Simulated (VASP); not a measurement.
# BiP with RPBE: from relaxation to properties, part 5 of 5

What structure does BiP take at this level, and what are its properties? The cell is invented: it takes the structure of a Materials Project entry for Bi (space group 229 there), with some of its atoms replaced by other elements, volume scaled by an estimate. It may not be a known or stable phase. Left out of this account: 1 further run (bands with RPBE: it shows nothing beyond the runs told).

VASP 6.6.1; RPBE; plane waves and PAW (Bi_d, P); invented cell.

Still holding for the runs below: The k-mesh is coarse for a metal.

So far. Step 10 (Volume scan with RPBE, volume scale 0.96): The run ends at a pressure of 2.79 GPa, with forces up to 0.0044 eV/Å.

### Step 11. Volume scan with RPBE, volume scale 0.98

Contents of INCAR:

```
SYSTEM = BiP
PREC = Accurate
ENCUT = 400
EDIFF = 1E-06
NELM = 100
ISMEAR = 0
SIGMA = 0.05
LREAL = .FALSE.
ALGO = Normal
GGA = RP
NBANDS = 16
LORBIT = 11
LWAVE = .FALSE.
LCHARG = .FALSE.
ISIF = 2
```

Contents of POSCAR:

```
BiP
1.0
    3.5830240383      0.0000000000      0.0000000000
    0.0000000000      3.5830240383      0.0000000000
    0.0000000000      0.0000000000      3.5830215091
Bi P
1 1
Direct
    0.5000000000      0.5000000000      0.9969850481
    0.0000000000      0.0000000000      0.4986619519
```

Contents of KPOINTS:

```
Automatic mesh
0
Gamma
7 7 7
0 0 0
```

PAW data sets: Bi_d and P (PBE family, release 64).

Started as:

```bash
$ mpirun -np 1 vasp_std
```

Output:

```text
[... set-up lines as in an earlier step ...]
 entering main loop
       N       E                     dE             d eps       ncg     rms          rms(c)
DAV:   1     0.134488273896E+03    0.13449E+03   -0.92815E+03  1288   0.120E+03
DAV:   2     0.841405446600E+00   -0.13365E+03   -0.13053E+03  1408   0.311E+02
DAV:   3    -0.775659098023E+01   -0.85980E+01   -0.85355E+01  1656   0.814E+01
DAV:   4    -0.793728131998E+01   -0.18069E+00   -0.18051E+00  1584   0.132E+01
[...]
DAV:  10    -0.766960217091E+01   -0.36494E-04   -0.18639E-04  1544   0.923E-02    0.352E-02
DAV:  11    -0.766959486562E+01    0.73053E-05   -0.57608E-05  1760   0.650E-02    0.399E-03
DAV:  12    -0.766959503226E+01   -0.16664E-06   -0.38640E-06  1512   0.142E-02
   1 F= -.76695950E+01 E0= -.76677116E+01  d E =-.376691E-02
```

Run time: 8.2 s. Hardware: 1 MPI rank of Intel Xeon Platinum 8259CL at 2.50GHz (Skylake/Cascade Lake), shared host; peak memory 0.14 GiB.

OUTCAR, selected parts (step 11):

```text
  Total        0.3815267      0.3815267      0.3808436      0.0000000      0.0000000     -0.0000000
  in kB       13.2888272     13.2888272     13.2650344      0.0000000      0.0000000     -0.0000000
  external PRESSURE =      13.2808963 kB  Pullay stress =       0.0000000 kB

 POSITION                                       TOTAL-FORCE (eV/Angst)
 -----------------------------------------------------------------------------------
      1.79151      1.79151      3.57222         0.000000      0.000000     -0.004606
      0.00000      0.00000      1.78672        -0.000000     -0.000000      0.004606
 -----------------------------------------------------------------------------------
    total drift:                                0.000000     -0.000000      0.000037

  FREE ENERGIE OF THE ION-ELECTRON SYSTEM (eV)
  ---------------------------------------------------
  free  energy   TOTEN  =        -7.6695950323 eV

  energy  without entropy=       -7.6658281251  energy(sigma->0) =       -7.66771158

[... 1 part as in an earlier step ...]

[... 2 further parts left out ...]
[key lines of the parts left out:]
E-fermi :   8.2972
```

The pressure falls from 2.79 to 1.33 GPa.

The run ends at a pressure of 1.33 GPa, with forces up to 0.0046 eV/Å.

### Step 12. Volume scan with RPBE, volume scale 1

INCAR is that of step 11.

Contents of POSCAR:

```
BiP
1.0
    3.6072343946      0.0000000000      0.0000000000
    0.0000000000      3.6072343946      0.0000000000
    0.0000000000      0.0000000000      3.6072318483
Bi P
1 1
Direct
    0.5000000000      0.5000000000      0.9969850481
    0.0000000000      0.0000000000      0.4986619519
```

KPOINTS is that of step 11.

Started as:

```bash
$ mpirun -np 1 vasp_std
```

Output:

```text
[... set-up lines as in an earlier step ...]
 entering main loop
       N       E                     dE             d eps       ncg     rms          rms(c)
[... 12 cycles as in an earlier step ...]
   1 F= -.76739977E+01 E0= -.76725499E+01  d E =-.289555E-02
```

It took 8.6 s on 1 MPI rank; peak memory 0.14 GiB.

From OUTCAR (step 12):

```text
[... 6 parts as in an earlier step ...]

[... 1 further part left out ...]
[key lines of the parts left out:]
E-fermi :   8.0188
```

The pressure falls from 1.33 to -0.02 GPa.

The run ends at a pressure of -0.02 GPa, with forces up to 0.0049 eV/Å.

### Step 13. Volume scan with RPBE, volume scale 1.02

INCAR is that of step 12.

Contents of POSCAR:

```
BiP
1.0
    3.6311240603      0.0000000000      0.0000000000
    0.0000000000      3.6311240603      0.0000000000
    0.0000000000      0.0000000000      3.6311214971
Bi P
1 1
Direct
    0.5000000000      0.5000000000      0.9969850481
    0.0000000000      0.0000000000      0.4986619519
```

KPOINTS is that of step 12.

Started as:

```bash
$ mpirun -np 1 vasp_std
```

Output:

```text
[... set-up lines as in an earlier step ...]
 entering main loop
       N       E                     dE             d eps       ncg     rms          rms(c)
DAV:   1     0.136287655731E+03    0.13629E+03   -0.93105E+03  1280   0.116E+03
DAV:   2     0.418289593146E+00   -0.13587E+03   -0.13295E+03  1432   0.314E+02
DAV:   3    -0.777143970606E+01   -0.81897E+01   -0.81346E+01  1672   0.804E+01
DAV:   4    -0.794176474898E+01   -0.17033E+00   -0.17022E+00  1616   0.130E+01
[...]
DAV:  10    -0.767079427363E+01   -0.43781E-04   -0.18026E-04  1536   0.870E-02    0.419E-02
DAV:  11    -0.767078497035E+01    0.93033E-05   -0.52395E-05  1768   0.616E-02    0.407E-03
DAV:  12    -0.767078501155E+01   -0.41198E-07   -0.33888E-06  1536   0.138E-02
   1 F= -.76707850E+01 E0= -.76697348E+01  d E =-.210041E-02
```

Run time: 8.4 s. Hardware: 1 MPI rank; peak memory 0.14 GiB.

OUTCAR, selected parts (step 13):

```text
  Total       -0.3796546     -0.3796546     -0.3794664      0.0000000      0.0000000      0.0000000
  in kB      -12.7050473    -12.7050473    -12.6987493      0.0000000      0.0000000      0.0000000
  external PRESSURE =     -12.7029480 kB  Pullay stress =       0.0000000 kB

 POSITION                                       TOTAL-FORCE (eV/Angst)
 -----------------------------------------------------------------------------------
      1.81556      1.81556      3.62017        -0.000000      0.000000     -0.005652
      0.00000      0.00000      1.81070         0.000000     -0.000000      0.005652
 -----------------------------------------------------------------------------------
    total drift:                                0.000000     -0.000000      0.001280

  FREE ENERGIE OF THE ION-ELECTRON SYSTEM (eV)
  ---------------------------------------------------
  free  energy   TOTEN  =        -7.6707850116 eV

  energy  without entropy=       -7.6686846018  energy(sigma->0) =       -7.66973481

[... 1 part as in an earlier step ...]

[... 2 further parts left out ...]
[key lines of the parts left out:]
E-fermi :   7.7504
```

The pressure falls from -0.02 to -1.27 GPa.

The run ends at a pressure of -1.27 GPa, with forces up to 0.0057 eV/Å.

### Step 14. Volume scan with RPBE, volume scale 1.04

INCAR is that of step 13.

Contents of POSCAR:

```
BiP
1.0
    3.6547034487      0.0000000000      0.0000000000
    0.0000000000      3.6547034487      0.0000000000
    0.0000000000      0.0000000000      3.6547008689
Bi P
1 1
Direct
    0.5000000000      0.5000000000      0.9969850481
    0.0000000000      0.0000000000      0.4986619519
```

KPOINTS is that of step 13.

Started as:

```bash
$ mpirun -np 1 vasp_std
```

Output:

```text
[... set-up lines as in an earlier step ...]
 entering main loop
       N       E                     dE             d eps       ncg     rms          rms(c)
DAV:   1     0.136847023320E+03    0.13685E+03   -0.92180E+03  1280   0.116E+03
DAV:   2     0.725704205827E+00   -0.13612E+03   -0.13361E+03  1440   0.315E+02
DAV:   3    -0.774977086078E+01   -0.84755E+01   -0.84039E+01  1680   0.825E+01
DAV:   4    -0.793131182623E+01   -0.18154E+00   -0.18117E+00  1624   0.133E+01
[...]
DAV:  10    -0.766042766314E+01   -0.47394E-04   -0.18643E-04  1528   0.856E-02    0.483E-02
DAV:  11    -0.766041809654E+01    0.95666E-05   -0.47425E-05  1760   0.584E-02    0.446E-03
DAV:  12    -0.766041802263E+01    0.73906E-07   -0.27498E-06  1528   0.127E-02
   1 F= -.76604180E+01 E0= -.76596092E+01  d E =-.161771E-02
```

The job ended after 8.6 s (1 MPI rank; peak memory 0.15 GiB).

From OUTCAR (step 14):

```text
  Total       -0.7383750     -0.7383750     -0.7377402      0.0000000      0.0000000     -0.0000000
  in kB      -24.2343535    -24.2343535    -24.2135174      0.0000000      0.0000000     -0.0000000
  external PRESSURE =     -24.2274081 kB  Pullay stress =       0.0000000 kB

 POSITION                                       TOTAL-FORCE (eV/Angst)
 -----------------------------------------------------------------------------------
      1.82735      1.82735      3.64368         0.000000     -0.000000     -0.006668
      0.00000      0.00000      1.82246         0.000000      0.000000      0.006668
 -----------------------------------------------------------------------------------
    total drift:                                0.000000     -0.000000      0.000948

  FREE ENERGIE OF THE ION-ELECTRON SYSTEM (eV)
  ---------------------------------------------------
  free  energy   TOTEN  =        -7.6604180226 eV

  energy  without entropy=       -7.6588003110  energy(sigma->0) =       -7.65960917

[... 1 part as in an earlier step ...]

[... 2 further parts left out ...]
[key lines of the parts left out:]
E-fermi :   7.4954
```

The pressure falls from -1.27 to -2.42 GPa.

The run ends at a pressure of -2.42 GPa, with forces up to 0.0067 eV/Å.

### Step 15. Volume scan with RPBE, volume scale 1.06

A prediction first. A parabola through the 6 pressures of evenly scaled cells so far, P = -0.03 -65.1 t +111 t² GPa with t = ln(V/V₁) and V₁ the volume at scale 1, gives -3.45 GPa at t = +0.0583.

INCAR is that of step 14.

Contents of POSCAR:

```
BiP
1.0
    3.6779824422      0.0000000000      0.0000000000
    0.0000000000      3.6779824422      0.0000000000
    0.0000000000      0.0000000000      3.6779798460
Bi P
1 1
Direct
    0.5000000000      0.5000000000      0.9969850481
    0.0000000000      0.0000000000      0.4986619519
```

KPOINTS is that of step 14.

Started as:

```bash
$ mpirun -np 1 vasp_std
```

Output:

```text
[... set-up lines as in an earlier step ...]
 entering main loop
       N       E                     dE             d eps       ncg     rms          rms(c)
DAV:   1     0.136203119349E+03    0.13620E+03   -0.91031E+03  1280   0.116E+03
DAV:   2     0.763534166555E+00   -0.13544E+03   -0.13276E+03  1448   0.311E+02
DAV:   3    -0.773407846217E+01   -0.84976E+01   -0.84426E+01  1640   0.809E+01
DAV:   4    -0.791717786979E+01   -0.18310E+00   -0.18241E+00  1624   0.135E+01
[...]
DAV:  10    -0.764366175186E+01   -0.51063E-04   -0.19662E-04  1448   0.872E-02    0.558E-02
DAV:  11    -0.764365228597E+01    0.94659E-05   -0.37640E-05  1776   0.508E-02    0.446E-03
DAV:  12    -0.764365206107E+01    0.22490E-06   -0.19258E-06  1416   0.110E-02
   1 F= -.76436521E+01 E0= -.76430468E+01  d E =-.121060E-02
```

Wall time 8.4 s (1 MPI rank); peak memory 0.15 GiB.

Parts of OUTCAR (step 15):

```text
  Total       -1.0805296     -1.0805296     -1.0795669      0.0000000      0.0000000     -0.0000000
  in kB      -34.7951402    -34.7951402    -34.7641399      0.0000000      0.0000000     -0.0000000
  external PRESSURE =     -34.7848068 kB  Pullay stress =       0.0000000 kB

 POSITION                                       TOTAL-FORCE (eV/Angst)
 -----------------------------------------------------------------------------------
      1.83899      1.83899      3.66689         0.000000     -0.000000     -0.007804
      0.00000      0.00000      1.83407        -0.000000      0.000000      0.007804
 -----------------------------------------------------------------------------------
    total drift:                                0.000000     -0.000000      0.000380

  FREE ENERGIE OF THE ION-ELECTRON SYSTEM (eV)
  ---------------------------------------------------
  free  energy   TOTEN  =        -7.6436520611 eV

  energy  without entropy=       -7.6424414598  energy(sigma->0) =       -7.64304676

[... 1 part as in an earlier step ...]

[... 2 further parts left out ...]
[key lines of the parts left out:]
E-fermi :   7.2576
```

The pressure falls from -2.42 to -3.48 GPa. The parabola predicted -3.45 GPa, +0.03 GPa off.

### Step 16. Comparing the runs

Times are for 1 MPI rank of Intel Xeon Platinum 8259CL at 2.50GHz (Skylake/Cascade Lake), shared host. Results by setting:

```
no.  volume scale  energy above the lowest point (meV/atom)  pressure (GPa)   time  memory (GiB)
  1          0.94                                     19.27           4.433  8.2 s          0.14
  2          0.96                                      8.68           2.786  8.2 s          0.14
  3          0.98                                      2.42           1.328  8.2 s          0.14
  4             1                                         0        -0.01847  8.6 s          0.14
  5          1.02                                      1.41          -1.270  8.4 s          0.14
  6          1.04                                      6.47          -2.423  8.6 s          0.15
  7          1.06                                     14.75          -3.478  8.4 s          0.15
```

### Step 17. Fit for RPBE

This step: Birch-Murnaghan fit, RPBE; plane waves and PAW; invented cell (VASP 6.6.1).

Derived from the runs above.

The fit is poor or the pressure derivative of its modulus unusual (most solids lie near 4 to 5), which can come from the mesh or from a state that changes along the scan.

This step gave:

```
pressure derivative of the bulk modulus : 1.873
r.m.s. error of the fit                 : 3.19e-5 eV/atom
minimum inside the sampled range        : yes
bulk modulus                            : 64.09 GPa
equilibrium volume of the fit           : 23.52 Å³/atom
```

The energy above the fitted minimum by volume:

| volume (Å³/atom) | energy above the fitted minimum (eV/atom) |
| --- | --- |
| 22.06 | 0.0193 |
| 22.53 | 0.00868 |
| 23.00 | 0.00242 |
| 23.47 | 3.3e-6 |
| 23.94 | 0.00141 |
| 24.41 | 0.00647 |
| 24.88 | 0.0148 |

The fitted volume lies +0.23 % from the relaxed one.

### Step 18. What came out

- relaxed volume: 23.47 Å³/atom
- relaxed conventional cell a, b, c: 3.607, 3.607, 3.607 Å
- space group after relaxing, within 0.02 Å (lengths above averaged to it): Pm-3m (No. 221)
- band gap: none, a metal
- DOS at the Fermi level: 1.83 states/eV/cell
- highest zone-centre mode: 0.909 cm⁻¹
- imaginary zone-centre modes: 3, down to 87i cm⁻¹

**Reading.** With RPBE, BiP relaxes to 23.47 Å³/atom in space group Pm-3m and comes out as a metal. Bands along the symmetry lines (RPBE): Of the bands kept, 5 cross the Fermi level on this path. Zone-centre phonons (RPBE): 3 modes are imaginary, down to 87.3i cm⁻¹: the energy falls along them. Spin-orbit coupling is left out, and with elements this heavy it would split and shift bands near the Fermi level. The k-sampling is coarse for a metal, so the Fermi level, pressures and the shape of the cell carry errors. Imaginary modes at Γ mean that the cell would distort to a lower symmetry. No search among competing phases was made. All values are for a static lattice at zero temperature.

[Lines on the potential files, build, host, timing and source positions are cut from VASP's logs without a mark.]

[Logs are printed without paths, hosts, clocks, repeated set-up lines and the standing remarks that a program may print on its own settings, such as how far it seeks lower states.]

[Hosts, paths, dates, database ids (printed as entryN), source tags and the programs' standing remarks are cut or masked in the printed files.]

[A measured line is paired with the nearest computed mode of its activity, which favours agreement.]

[In band tables of VASP the shares of atoms and orbitals are scaled to a sum of 1 inside the atoms' spheres.]
